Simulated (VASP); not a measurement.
# Sr2CdPt2 (Immm) in VASP: single point with r2SCAN

Aim: the single point of Sr2CdPt2 with r2SCAN.

Program: VASP 6.6.1. These are calculated values, not measurements. Logs are shortened: lines on timing, memory, paths and dates and some standing lists are left out, and cuts for length are marked.

## Step 1: The cell of the first run

It takes space group Immm (No. 71, orthorhombic). The conventional cell has a = 4.565 Å, b = 5.942 Å, c = 9.198 Å, α = 90.00°, β = 90.00°, γ = 90.00°. Pt (site symmetry m2m) has 2 Pt at 2.74 to 3.20 Å and 2 Cd at 2.79 Å and 6 Sr at 3.19 to 3.24 Å within 3.6 Å. Cd (site symmetry mmm) has 4 Pt at 2.79 Å and 8 Sr at 3.49 to 3.58 Å within 3.7 Å. Within 4.2 Å of Sr (site symmetry mm2) lie 6 Pt at 3.19 to 3.24 Å and 4 Cd at 3.49 to 3.58 Å and 5 Sr at 3.68 to 3.86 Å.

## Step 2: Single point, r2SCAN

POSCAR reads:

```
Sr2CdPt2
1.0
   -2.2825020000      2.9710670000      4.5991450000
    4.5650040000      0.0000000000      0.0000000000
    2.2825020000      2.9710670000     -4.5991450000
Pt Cd Sr
2 1 2
Direct
    0.7303400000      0.5000000000      0.7303400000
    0.2696600000      0.5000000000      0.2696600000
    0.0000000000      0.0000000000      0.0000000000
    0.6999500000      0.1999500000      0.3000500000
    0.3000500000      0.8000500000      0.6999500000
```

INCAR.step1 reads:

```
SYSTEM = Sr2CdPt2
ALGO = Normal
EDIFF = 1E-4
ENCUT = 520
GGA = PE
ISMEAR = -1
LASPH = .TRUE.
LCHARG = .FALSE.
LREAL = .FALSE.
LWAVE = .TRUE.
NBANDS = 34
NELM = 80
PREC = Accurate
SIGMA = 0.0607
```

INCAR.step2 reads:

```
SYSTEM = Sr2CdPt2
ALGO = Normal
EDIFF = 1E-7
ENCUT = 520
ISIF = 2
ISMEAR = -1
ISTART = 1
LASPH = .TRUE.
LCHARG = .FALSE.
LMIXTAU = .TRUE.
LREAL = .FALSE.
LWAVE = .FALSE.
METAGGA = R2SCAN
NBANDS = 34
NELM = 80
PREC = Accurate
SIGMA = 0.0607
```

KPOINTS reads:

```
k-points
0
G
  8 8 8
  0 0 0
```

Potentials or basis: VASP PAW PBE potentials, release 64 (Pt, Cd, Sr_sv).

The run is started by

```bash
> cat potpaw_PBE.64/Pt/POTCAR potpaw_PBE.64/Cd/POTCAR potpaw_PBE.64/Sr_sv/POTCAR > POTCAR
> cp INCAR.step1 INCAR
> mpirun -np 1 vasp_std > vasp.out
> cp INCAR.step2 INCAR
> mpirun -np 1 vasp_std > vasp.out
```

OUTCAR:

```text
SYSTEM = Sr2CdPt2
   EDIFF = 1E-7
   ENCUT = 520
   ISIF = 2
   ISMEAR = -1
   ISTART = 1
   LASPH = .TRUE.
   LREAL = .FALSE.
   METAGGA = R2SCAN
   NELM = 80
   PREC = Accurate

 ion  position               nearest neighbor table
   1  0.730  0.500  0.730-   2 2.74   3 2.79   3 2.79   4 3.19   5 3.19   2 3.20   4 3.24   5 3.24
                             4 3.24   5 3.24
   2  0.270  0.500  0.270-   1 2.74   3 2.79   3 2.79   5 3.19   4 3.19   1 3.20   4 3.24   5 3.24
                             5 3.24   4 3.24
   3  0.000  0.000  0.000-   1 2.79   2 2.79   1 2.79   2 2.79   4 3.49   4 3.49   5 3.49   5 3.49
                             4 3.58   5 3.58   4 3.58   5 3.58
   4  0.700  0.200  0.300-   2 3.19   1 3.19   2 3.24   1 3.24   1 3.24   2 3.24   3 3.49   3 3.49
                             3 3.58   3 3.58   5 3.68   5 3.86   5 3.86   5 3.86   5 3.86
   5  0.300  0.800  0.700-   2 3.19   1 3.19   1 3.24   1 3.24   2 3.24   2 3.24   3 3.49   3 3.49
                             3 3.58   3 3.58   4 3.68   4 3.86   4 3.86   4 3.86   4 3.86

  LATTYP: Found a body centered orthorhombic cell.
 ALAT       =     4.5650040000
 B/A-ratio  =     1.3016711486
 C/A-ratio  =     2.0149577087

  Lattice vectors:

 A1 = (  -2.2825020000,   2.9710670000,   4.5991450000)
 A2 = (   2.2825020000,  -2.9710670000,   4.5991450000)
 A3 = (   2.2825020000,   2.9710670000,  -4.5991450000)

Analysis of symmetry for initial positions (statically):
=====================================================================
 Subroutine PRICEL returns:
 Original cell was already a primitive cell.

 Routine SETGRP: Setting up the symmetry group for a
 body centered orthorhombic supercell.

 Subroutine GETGRP returns: Found  8 space group operations
 (whereof  8 operations were pure point group operations)
 out of a pool of  8 trial point group operations.

The static configuration has the point symmetry D_2h.

Analysis of symmetry for dynamics (positions and initial velocities):
=====================================================================
 Subroutine PRICEL returns:
 Original cell was already a primitive cell.

 Routine SETGRP: Setting up the symmetry group for a
 body centered orthorhombic supercell.

 Subroutine GETGRP returns: Found  8 space group operations
 (whereof  8 operations were pure point group operations)
 out of a pool of  8 trial point group operations.

The dynamic configuration has the point symmetry D_2h.

 Subroutine INISYM returns: Found  8 space group operations
 (whereof  8 operations are pure point group operations),
 and found     1 'primitive' translations

----------------------------------------------------------------------------------------

                                     Primitive cell

  volume of cell :     124.7558

  direct lattice vectors                    reciprocal lattice vectors
    -2.282502000  2.971067000  4.599145000     0.000000000  0.168289709  0.108715859
     4.565004000  0.000000000  0.000000000     0.219057858  0.000000000  0.108715859
     2.282502000  2.971067000 -4.599145000     0.000000000  0.168289709 -0.108715859

  length of vectors
     5.932047642  4.565004000  5.932047642     0.200351102  0.244551597  0.200351102

  position of ions in fractional coordinates (direct lattice)
     0.730340000  0.500000000  0.730340000
     0.269660000  0.500000000  0.269660000
     0.000000000  0.000000000  0.000000000
     0.699950000  0.199950000  0.300050000
     0.300050000  0.800050000  0.699950000

  ion indices of the primitive-cell ions
   primitive index   ion index
                 1           1
                 2           2
                 3           3
                 4           4
                 5           5

----------------------------------------------------------------------------------------

 KPOINTS: k-points

Automatic generation of k-mesh.
 Grid dimensions read from file:
 generate k-points for:    8    8    8

 Generating k-lattice:

  Cartesian coordinates                     Fractional coordinates (reciprocal lattice)
     0.000000000  0.021036214  0.013589482     0.125000000  0.000000000 -0.000000000
     0.027382232  0.000000000  0.013589482     0.000000000  0.125000000  0.000000000
     0.000000000  0.021036214 -0.013589482    -0.000000000  0.000000000  0.125000000

  Length of vectors
     0.025043888  0.030568950  0.025043888

  Shift w.r.t. Gamma in fractional coordinates (k-lattice)
     0.000000000  0.000000000  0.000000000

 Subroutine IBZKPT returns following result:
 ===========================================

 Found     95 irreducible k-points:

 Following reciprocal coordinates:
            Coordinates               Weight
  0.000000  0.000000  0.000000      1.000000
  0.125000  0.000000 -0.000000      4.000000
  0.250000  0.000000 -0.000000      4.000000
  0.375000  0.000000 -0.000000      4.000000
  0.500000  0.000000 -0.000000      2.000000
  0.000000  0.125000  0.000000      4.000000
[... 16 lines left out ...]
  0.125000  0.375000  0.000000      8.000000
  0.250000  0.375000  0.000000      8.000000
 [... further k-points ...]
   k-points           NKPTS =     95   k-points in BZ     NKDIM =     95   number of bands    NBANDS=     34
   number of dos      NEDOS =    301   number of ions     NIONS =      5
   total plane-waves  NPLWV =  82944
   dimension x,y,z NGX =    48 NGY =   36 NGZ =   48
   dimension x,y,z NGXF=    96 NGYF=   72 NGZF=   96
   ions per type =               2   1   2
   NGX,Y,Z   is equivalent  to a cutoff of  13.45, 13.11, 13.45 a.u.
   NGXF,Y,Z  is equivalent  to a cutoff of  26.90, 26.22, 26.90 a.u.
 SYSTEM =  Sr2CdPt2
   PREC   = accura    normal or accurate (medium, high low for compatibility)
   ISTART =      1    job   : 0-new  1-cont  2-samecut
   ICHARG =      0    charge: 1-file 2-atom 10-const
   ISPIN  =      1    spin polarized calculation?
   LNONCOLLINEAR =      F non collinear calculations
   LSORBIT =      F    spin-orbit coupling
   LASPH  =      T    aspherical Exc in radial PAW
   ENCUT  =  520.0 eV  38.22 Ry    6.18 a.u.  11.03  8.49 11.03*2*pi/ulx,y,z
   NELM   =     80;   NELMIN=  2; NELMDL=  0     # of ELM steps
   EDIFF  = 0.1E-06   stopping-criterion for ELM
   LREAL  =      F    real-space projection
   EDIFFG = 0.1E-05   stopping-criterion for IOM
   NSW    =      0    number of steps for IOM
   IBRION =     -1    ionic relax: 0-MD 1-quasi-New 2-CG
   NFREE  =      0    steps in history (QN), initial steepest desc. (CG)
   ISIF   =      2    stress and relaxation
   ISYM   =      2    0-nonsym 1-usesym 2-fastsym
   POTIM  = 0.5000    time-step for ionic-motion
   TEBEG  =    0.0;   TEEND  =   0.0 temperature during run
   PSTRESS=    0.0 pullay stress
   NELECT =      52.0000    total number of electrons
   NUPDOWN=      -1.0000    fix difference up-down
   EMIN   =  10.00;   EMAX   =-10.00  energy-range for DOS
   EFERMI =   0.00;   METHOD = LEGACY
   ISMEAR =    -1;   SIGMA  =   0.06  broadening in eV -4-tet -1-fermi 0-gaus
   EFERMI_NEDOS =   21; number of points for ismear=-14 and -15
   IALGO  =     38    algorithm
   IMIX   =      4    mixing-type and parameters
     AMIX     =   0.40;   BMIX     =  1.00
     AMIX_MAG =   1.60;   BMIX_MAG =  1.00
  volume/ion in A,a.u.               =      24.95       168.38
  Fermi-wavevector in a.u.,A,eV,Ry     =   1.222895  2.310936 20.347122  1.495471
  Thomas-Fermi vector in A             =   2.358025
   LORBIT       =      0    0 simple, 1 ext, 2 COOP (PROOUT), +10 PAW based schemes
   METAGGA = R2SCAN    functional components
   LHFCALC =     F    Hartree Fock is set to
   AEXX    =    0.0000 exact exchange contribution
   IVDW    =     0    specifies the selected vdW correction
   LEPSILON=     F    determine dielectric tensor
   LRPA    =     F    only Hartree local field effects (RPA)
 non-spin polarized calculation
  energy-cutoff  :      520.00
  volume of cell :      124.76
 maximum number of plane-waves:      3382
 NGX is ok and might be reduce to    48
   NGX = 23   NGY = 17   NGZ = 23

 number of electron      52.0000002 magnetization

 Free energy of the ion-electron system (eV)
  ---------------------------------------------------
  ext. energy  EPLUGINS =         0.00000000
  ---------------------------------------------------
  free energy    TOTEN  =      -157.36339869 eV

  energy without entropy =     -157.33617091  energy(sigma->0) =     -157.34978480

 E-fermi :   4.6488     XC(G=0): -10.8846

 val. band max:        4.6422007412   @ k =  -0.2500  -0.2500   0.2500
 cond. band min:       4.6545925127   @ k =  -0.3750   0.5000   0.1250
 fundamental gap:      0.0123917715
 Fermi energy:         4.6487551338

 k-point     1 :       0.0000    0.0000    0.0000
  band No.  band energies     occupation
      1     -32.1667      2.00000
      2     -32.1119      2.00000
      3     -13.8252      2.00000
      4     -13.6428      2.00000
      5     -13.6428      2.00000
      6     -13.5368      2.00000
[... 26 lines left out ...]
     33       9.5664      0.00000
     34      10.1911      0.00000

 k-point     2 :       0.1250    0.0000   -0.0000
  band No.  band energies     occupation
      1     -32.1647      2.00000
      2     -32.1138      2.00000
      3     -13.8168      2.00000
      4     -13.6513      2.00000
      5     -13.6374      2.00000
      6     -13.5448      2.00000
[... 26 lines left out ...]
     33       9.5340      0.00000
     34       9.8457      0.00000

 k-point     3 :       0.2500    0.0000   -0.0000
  band No.  band energies     occupation
      1     -32.1593      2.00000
      2     -32.1189      2.00000
      3     -13.7936      2.00000
      4     -13.6711      2.00000
      5     -13.6221      2.00000
      6     -13.5695      2.00000
[... 26 lines left out ...]
     33       9.1494      0.00000
     34       9.3966      0.00000
[... 704 lines left out ...]
 k-point    23 :       0.1250    0.3750    0.0000
  band No.  band energies     occupation
      1     -32.1474      2.00000
      2     -32.1267      2.00000
      3     -13.7669      2.00000
      4     -13.6824      2.00000
      5     -13.6739      2.00000
      6     -13.6108      2.00000
[... 26 lines left out ...]
     33       9.7613      0.00000
     34      10.1803      0.00000

 k-point    24 :       0.2500    0.3750    0.0000
  band No.  band energies     occupation
      1     -32.1446      2.00000
      2     -32.1294      2.00000
      3     -13.8023      2.00000
      4     -13.7225      2.00000
      5     -13.6718      2.00000
      6     -13.5758      2.00000
[... 26 lines left out ...]
     33       9.2784      0.00000
     34       9.8114      0.00000

 [... further k-points ...]

------------------------ aborting loop because EDIFF is reached ----------------------------------------

  FORCE on cell =-STRESS in cart. coord.  units (eV):
  Direction    XX          YY          ZZ          XY          YZ          ZX
  --------------------------------------------------------------------------------------
  -------------------------------------------------------------------------------------
  Total        0.2315971      0.2648634     -0.1443314      0.0000000      0.0000000      0.0000000
  in kB        2.9742872      3.4015108     -1.8535772      0.0000000      0.0000000      0.0000000
  external PRESSURE =       1.5074070 kB  Pullay stress =       0.0000000 kB

 VOLUME and BASIS-vectors are now :
 -----------------------------------------------------------------------------
  energy-cutoff  :      520.00
  volume of cell :      124.76
      direct lattice vectors                 reciprocal lattice vectors
    -2.282502000  2.971067000  4.599145000     0.000000000  0.168289709  0.108715859
     4.565004000  0.000000000  0.000000000     0.219057858  0.000000000  0.108715859
     2.282502000  2.971067000 -4.599145000     0.000000000  0.168289709 -0.108715859

 POSITION                                       TOTAL-FORCE (eV/Angst)
 -----------------------------------------------------------------------------------
      2.28250      4.33978      0.00000        -0.000000     -0.146665     -0.000000
      2.28250      1.60236      0.00000        -0.000000      0.146665     -0.000000
      0.00000      0.00000      0.00000         0.000000     -0.000000     -0.000000
      0.00000      2.97107      1.83920        -0.000000     -0.000000     -0.018244
      4.56500      2.97107     -1.83920         0.000000     -0.000000      0.018244
 -----------------------------------------------------------------------------------
    total drift:                                0.000000      0.000000     -0.000000

  FREE ENERGIE OF THE ION-ELECTRON SYSTEM (eV)
  ---------------------------------------------------
  free  energy   TOTEN  =      -157.3633986939 eV

  energy  without entropy=     -157.3361709120  energy(sigma->0) =     -157.34978480
```

Run time: 24 min. Hardware: 1 thread of Intel Xeon 8259CL, shared host; peak memory 0.57 GiB.

What came out:

```
Free energy            : -157.3634 eV
Pressure               : 0.2 GPa
Largest force          : 0.147 eV/Å
Band gap on the k mesh : zero (bands 26 and 27 overlap by 1.49 eV)
```

Forces in eV/Å, atoms in the order of the input:
```
Pt   0.000 -0.147  0.000
Pt   0.000  0.147  0.000
Cd   0.000  0.000  0.000
Sr   0.000  0.000 -0.018
Sr   0.000  0.000  0.018
```

Stress tensor (GPa, compression positive):
```
 0.30  0.00  0.00
 0.00  0.34  0.00
 0.00  0.00 -0.19
```

Levels at points of the mesh, in eV from the Fermi level:
```tsv
k point	band 24	band 25	band 26	band 27	band 28	band 29
(0.00, 0.00, 0.00)	-1.39	-0.06	0.47	0.69	1.06	1.11
(0.50, 0.00, 0.00)	-2.65	-2.40	0.16	0.62	1.85	2.34
(0.00, 0.50, 0.00)	-1.89	-1.66	0.33	0.47	0.94	1.39
(0.50, 0.50, 0.00)	-2.36	-2.32	-0.78	-0.49	0.99	1.09
(0.50, 0.00, 0.50)	-1.64	-1.60	-1.41	1.33	1.76	2.78
```

Caveat: the PAW data sets were made with another functional, which shifts forces and pressure a little; spin-orbit coupling is left out, which moves the levels of the heavy elements.
